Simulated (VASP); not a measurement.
# KNaICl (P4/mmm) in VASP: single point with PBEsol

Aim: the single point of KNaICl with PBEsol.

Program: VASP 6.6.1. These are calculated values, not measurements. Logs are shortened: lines on timing, memory, paths and dates and some standing lists are left out, and cuts for length are marked.

## (1) The cell of the first run

It takes space group P4/mmm (No. 123, tetragonal). The conventional cell has a = 4.510 Å, b = 4.510 Å, c = 6.819 Å, α = 90.00°, β = 90.00°, γ = 90.00°. Within 4.2 Å of K (site symmetry 4/mmm) lie 4 Cl at 3.19 Å and 2 I at 3.41 Å. Within 4.2 Å of Na (site symmetry 4/mmm) lie 4 I at 3.19 Å and 2 Cl at 3.41 Å. I (site symmetry 4/mmm) has 4 Na at 3.19 Å and 2 K at 3.41 Å within 4.2 Å. Cl (site symmetry 4/mmm) has 4 K at 3.19 Å and 2 Na at 3.41 Å within 4.2 Å.

## (2) Single point, PBEsol

The input, INCAR:

```
PREC = Accurate ; ENCUT = 500
EDIFF = 1E-6 ; ISMEAR = 0
SIGMA = 0.01 ; LREAL = False
LASPH = True ; NELM = 120
ALGO = Normal ; ISIF = 2
LWAVE = False ; LCHARG = False
GGA = PS ; NBANDS = 23
GGA_COMPAT = False
```

The input, KPOINTS:

```
regular mesh
0
Gamma
  4 4 2
```

The input, POSCAR:

```
KNaICl
1.0
    4.5104000000      0.0000000000      0.0000000000
    0.0000000000      4.5104000000      0.0000000000
    0.0000000000      0.0000000000      6.8190640000
K Na I Cl
1 1 1 1
Direct
    0.5000000000      0.5000000000      0.5000000000
    0.0000000000      0.0000000000      0.0000000000
    0.5000000000      0.5000000000      0.0000000000
    0.0000000000      0.0000000000      0.5000000000
```

Potentials or basis: VASP PAW PBE potentials, release 64 (K_sv, Na_pv, I, Cl).

The run is started by

```sh
$ cat potpaw_PBE.64/K_sv/POTCAR potpaw_PBE.64/Na_pv/POTCAR potpaw_PBE.64/I/POTCAR potpaw_PBE.64/Cl/POTCAR > POTCAR
$ mpirun -np 1 vasp_std > vasp.out
```

OUTCAR:

```text
PREC = Accurate
   ENCUT = 500
   EDIFF = 1E-6
   ISMEAR = 0
   LREAL = False
   LASPH = True
   NELM = 120
   ISIF = 2
   GGA = PS

 ion  position               nearest neighbor table
   1  0.500  0.500  0.500-   4 3.19   4 3.19   4 3.19   4 3.19   3 3.41   3 3.41
   2  0.000  0.000  0.000-
   3  0.500  0.500  0.000-   1 3.41   1 3.41
   4  0.000  0.000  0.500-   1 3.19   1 3.19   1 3.19   1 3.19

  LATTYP: Found a simple tetragonal cell.
 ALAT       =     4.5104000000
 C/A-ratio  =     1.5118534941

  Lattice vectors:

 A1 = (   4.5104000000,   0.0000000000,   0.0000000000)
 A2 = (   0.0000000000,   4.5104000000,   0.0000000000)
 A3 = (   0.0000000000,   0.0000000000,   6.8190640000)

Analysis of symmetry for initial positions (statically):
=====================================================================
 Subroutine PRICEL returns:
 Original cell was already a primitive cell.

 Routine SETGRP: Setting up the symmetry group for a
 simple tetragonal supercell.

 Subroutine GETGRP returns: Found 16 space group operations
 (whereof 16 operations were pure point group operations)
 out of a pool of 16 trial point group operations.

The static configuration has the point symmetry D_4h.

Analysis of symmetry for dynamics (positions and initial velocities):
=====================================================================
 Subroutine PRICEL returns:
 Original cell was already a primitive cell.

 Routine SETGRP: Setting up the symmetry group for a
 simple tetragonal supercell.

 Subroutine GETGRP returns: Found 16 space group operations
 (whereof 16 operations were pure point group operations)
 out of a pool of 16 trial point group operations.

The dynamic configuration has the point symmetry D_4h.

 Subroutine INISYM returns: Found 16 space group operations
 (whereof 16 operations are pure point group operations),
 and found     1 'primitive' translations

----------------------------------------------------------------------------------------

                                     Primitive cell

  volume of cell :     138.7250

  direct lattice vectors                    reciprocal lattice vectors
     4.510400000  0.000000000  0.000000000     0.221709826  0.000000000  0.000000000
     0.000000000  4.510400000  0.000000000     0.000000000  0.221709826  0.000000000
     0.000000000  0.000000000  6.819064000     0.000000000  0.000000000  0.146647692

  length of vectors
     4.510400000  4.510400000  6.819064000     0.221709826  0.221709826  0.146647692

  position of ions in fractional coordinates (direct lattice)
     0.500000000  0.500000000  0.500000000
     0.000000000  0.000000000  0.000000000
     0.500000000  0.500000000  0.000000000
     0.000000000  0.000000000  0.500000000

  ion indices of the primitive-cell ions
   primitive index   ion index
                 1           1
                 2           2
                 3           3
                 4           4

----------------------------------------------------------------------------------------

 KPOINTS: regular mesh

Automatic generation of k-mesh.
 Grid dimensions read from file:
 generate k-points for:    4    4    2

 Generating k-lattice:

  Cartesian coordinates                     Fractional coordinates (reciprocal lattice)
     0.055427457  0.000000000  0.000000000     0.250000000  0.000000000  0.000000000
     0.000000000  0.055427457  0.000000000     0.000000000  0.250000000  0.000000000
     0.000000000  0.000000000  0.073323846     0.000000000  0.000000000  0.500000000

  Length of vectors
     0.055427457  0.055427457  0.073323846

  Shift w.r.t. Gamma in fractional coordinates (k-lattice)
     0.000000000  0.000000000  0.000000000

 Subroutine IBZKPT returns following result:
 ===========================================

 Found     12 irreducible k-points:

 Following reciprocal coordinates:
            Coordinates               Weight
  0.000000  0.000000  0.000000      1.000000
  0.250000  0.000000  0.000000      4.000000
  0.500000  0.000000  0.000000      2.000000
  0.250000  0.250000  0.000000      4.000000
  0.500000  0.250000  0.000000      4.000000
  0.500000  0.500000  0.000000      1.000000
  0.000000  0.000000  0.500000      1.000000
  0.250000  0.000000  0.500000      4.000000
  0.500000  0.000000  0.500000      2.000000
  0.250000  0.250000  0.500000      4.000000
  0.500000  0.250000  0.500000      4.000000
  0.500000  0.500000  0.500000      1.000000
   k-points           NKPTS =     12   k-points in BZ     NKDIM =     12   number of bands    NBANDS=     23
   number of dos      NEDOS =    301   number of ions     NIONS =      4
   total plane-waves  NPLWV =  64800
   dimension x,y,z NGX =    36 NGY =   36 NGZ =   50
   dimension x,y,z NGXF=    72 NGYF=   72 NGZF=  100
   ions per type =               1   1   1   1
   NGX,Y,Z   is equivalent  to a cutoff of  13.27, 13.27, 12.19 a.u.
   NGXF,Y,Z  is equivalent  to a cutoff of  26.54, 26.54, 24.38 a.u.
 SYSTEM =  unknown system
   PREC   = accura    normal or accurate (medium, high low for compatibility)
   ISTART =      0    job   : 0-new  1-cont  2-samecut
   ICHARG =      2    charge: 1-file 2-atom 10-const
   ISPIN  =      1    spin polarized calculation?
   LNONCOLLINEAR =      F non collinear calculations
   LSORBIT =      F    spin-orbit coupling
   LASPH  =      T    aspherical Exc in radial PAW
   ENCUT  =  500.0 eV  36.75 Ry    6.06 a.u.   8.22  8.22 12.43*2*pi/ulx,y,z
   NELM   =    120;   NELMIN=  2; NELMDL= -5     # of ELM steps
   EDIFF  = 0.1E-05   stopping-criterion for ELM
   LREAL  =      F    real-space projection
[... 7 lines left out ...]
   TEBEG  =    0.0;   TEEND  =   0.0 temperature during run
   PSTRESS=    0.0 pullay stress
   NELECT =      30.0000    total number of electrons
   NUPDOWN=      -1.0000    fix difference up-down
   EMIN   =  10.00;   EMAX   =-10.00  energy-range for DOS
   EFERMI =   0.00;   METHOD = LEGACY
   ISMEAR =     0;   SIGMA  =   0.01  broadening in eV -4-tet -1-fermi 0-gaus
   EFERMI_NEDOS =   21; number of points for ismear=-14 and -15
   IALGO  =     38    algorithm
   IMIX   =      4    mixing-type and parameters
     AMIX     =   0.40;   BMIX     =  1.00
     AMIX_MAG =   1.60;   BMIX_MAG =  1.00
  volume/ion in A,a.u.               =      34.68       234.04
  Fermi-wavevector in a.u.,A,eV,Ry     =   0.982646  1.856931 13.137684  0.965593
  Thomas-Fermi vector in A             =   2.113744
   LORBIT       =      0    0 simple, 1 ext, 2 COOP (PROOUT), +10 PAW based schemes
   GGA     = PS    functional components
   LHFCALC =     F    Hartree Fock is set to
   AEXX    =    0.0000 exact exchange contribution
   IVDW    =     0    specifies the selected vdW correction
   LEPSILON=     F    determine dielectric tensor
   LRPA    =     F    only Hartree local field effects (RPA)
 non-spin polarized calculation
 Gauss-broadening in eV      SIGMA  =   0.01
  energy-cutoff  :      500.00
  volume of cell :      138.73
 maximum number of plane-waves:      3544
 NGX is ok and might be reduce to    36
   NGX = 17   NGY = 17   NGZ = 25

 number of electron      29.9999986 magnetization

 Free energy of the ion-electron system (eV)
  ---------------------------------------------------
  ext. energy  EPLUGINS =         0.00000000
  ---------------------------------------------------
  free energy    TOTEN  =       -12.49431027 eV

  energy without entropy =      -12.49431027  energy(sigma->0) =      -12.49431027

 E-fermi :  -0.7635     XC(G=0):  -7.5048

 val. band max:       -0.8316864885   @ k =   0.5000   0.0000   0.0000
 cond. band min:       3.0580811110   @ k =   0.0000   0.0000   0.0000
 fundamental gap:      3.8897675995
 Fermi energy:        -0.7634583166

 k-point     1 :       0.0000    0.0000    0.0000
  band No.  band energies     occupation
      1     -28.4003      2.00000
      2     -22.9389      2.00000
      3     -22.9389      2.00000
      4     -22.9367      2.00000
      5     -13.0612      2.00000
      6     -12.0502      2.00000
[... 15 lines left out ...]
     22       7.6317      0.00000
     23       7.8643      0.00000

 k-point     2 :       0.2500    0.0000    0.0000
  band No.  band energies     occupation
      1     -28.3988      2.00000
      2     -22.9407      2.00000
      3     -22.9386      2.00000
      4     -22.9366      2.00000
      5     -13.1474      2.00000
      6     -12.0462      2.00000
[... 15 lines left out ...]
     22       7.9651      0.00000
     23       8.0204      0.00000

 k-point     3 :       0.5000    0.0000    0.0000
  band No.  band energies     occupation
      1     -28.3973      2.00000
      2     -22.9425      2.00000
      3     -22.9383      2.00000
      4     -22.9365      2.00000
      5     -13.2229      2.00000
      6     -12.0422      2.00000
[... 15 lines left out ...]
     22       7.8624      0.00000
     23       7.9398      0.00000

 k-point     4 :       0.2500    0.2500    0.0000
  band No.  band energies     occupation
      1     -28.3974      2.00000
      2     -22.9404      2.00000
      3     -22.9402      2.00000
      4     -22.9365      2.00000
      5     -13.1361      2.00000
      6     -12.0426      2.00000
[... 15 lines left out ...]
     22       8.1491      0.00000
     23       8.4732      0.00000

 k-point     5 :       0.5000    0.2500    0.0000
  band No.  band energies     occupation
      1     -28.3960      2.00000
      2     -22.9420      2.00000
      3     -22.9399      2.00000
      4     -22.9364      2.00000
      5     -13.1275      2.00000
      6     -12.0389      2.00000
[... 122 lines left out ...]
 k-point    10 :       0.2500    0.2500    0.5000
  band No.  band energies     occupation
      1     -28.3974      2.00000
      2     -22.9404      2.00000
      3     -22.9402      2.00000
      4     -22.9366      2.00000
      5     -13.1342      2.00000
      6     -12.1771      2.00000
[... 15 lines left out ...]
     22       8.1343      0.00000
     23       8.2914      0.00000

 k-point    11 :       0.5000    0.2500    0.5000
  band No.  band energies     occupation
      1     -28.3960      2.00000
      2     -22.9420      2.00000
      3     -22.9399      2.00000
      4     -22.9365      2.00000
      5     -13.1261      2.00000
      6     -12.1641      2.00000
[... 15 lines left out ...]
     22       8.5186      0.00000
     23       8.7168      0.00000

 k-point    12 :       0.5000    0.5000    0.5000
  band No.  band energies     occupation
      1     -28.3946      2.00000
      2     -22.9415      2.00000
      3     -22.9415      2.00000
      4     -22.9364      2.00000
      5     -13.0093      2.00000
      6     -12.1537      2.00000
[... 15 lines left out ...]
     22       8.1322      0.00000
     23       8.9839      0.00000

------------------------ aborting loop because EDIFF is reached ----------------------------------------

  FORCE on cell =-STRESS in cart. coord.  units (eV):
  Direction    XX          YY          ZZ          XY          YZ          ZX
  --------------------------------------------------------------------------------------
  -------------------------------------------------------------------------------------
  Total       -0.7437945     -0.7437945     -0.5609308      0.0000000     -0.0000000      0.0000000
  in kB       -8.5903067     -8.5903067     -6.4783581      0.0000000     -0.0000000      0.0000000
  external PRESSURE =      -7.8863239 kB  Pullay stress =       0.0000000 kB

 VOLUME and BASIS-vectors are now :
 -----------------------------------------------------------------------------
  energy-cutoff  :      500.00
  volume of cell :      138.73
      direct lattice vectors                 reciprocal lattice vectors
     4.510400000  0.000000000  0.000000000     0.221709826  0.000000000  0.000000000
     0.000000000  4.510400000  0.000000000     0.000000000  0.221709826  0.000000000
     0.000000000  0.000000000  6.819064000     0.000000000  0.000000000  0.146647692

 POSITION                                       TOTAL-FORCE (eV/Angst)
 -----------------------------------------------------------------------------------
      2.25520      2.25520      3.40953         0.000000      0.000000      0.000000
      0.00000      0.00000      0.00000         0.000000      0.000000      0.000000
      2.25520      2.25520      0.00000         0.000000      0.000000      0.000000
      0.00000      0.00000      3.40953         0.000000      0.000000      0.000000
 -----------------------------------------------------------------------------------
    total drift:                                0.000000      0.000000      0.000000

  FREE ENERGIE OF THE ION-ELECTRON SYSTEM (eV)
  ---------------------------------------------------
  free  energy   TOTEN  =       -12.4943102689 eV

  energy  without entropy=      -12.4943102689  energy(sigma->0) =      -12.49431027
```

Wall time 21 s (1 thread of Intel Xeon 8481C, shared host); peak memory 0.26 GiB.

Results:

| Quantity | Value |
| --- | --- |
| Free energy | -12.4943 eV |
| Pressure | -0.8 GPa |
| Band gap on the k mesh | 3.89 eV (least direct gap 3.92 eV) |

Caveat: the k points lie up to 0.46 Å⁻¹ apart; the PAW data sets were made with another functional, which shifts forces and pressure a little; spin-orbit coupling is left out, which moves the levels of the heavy elements.
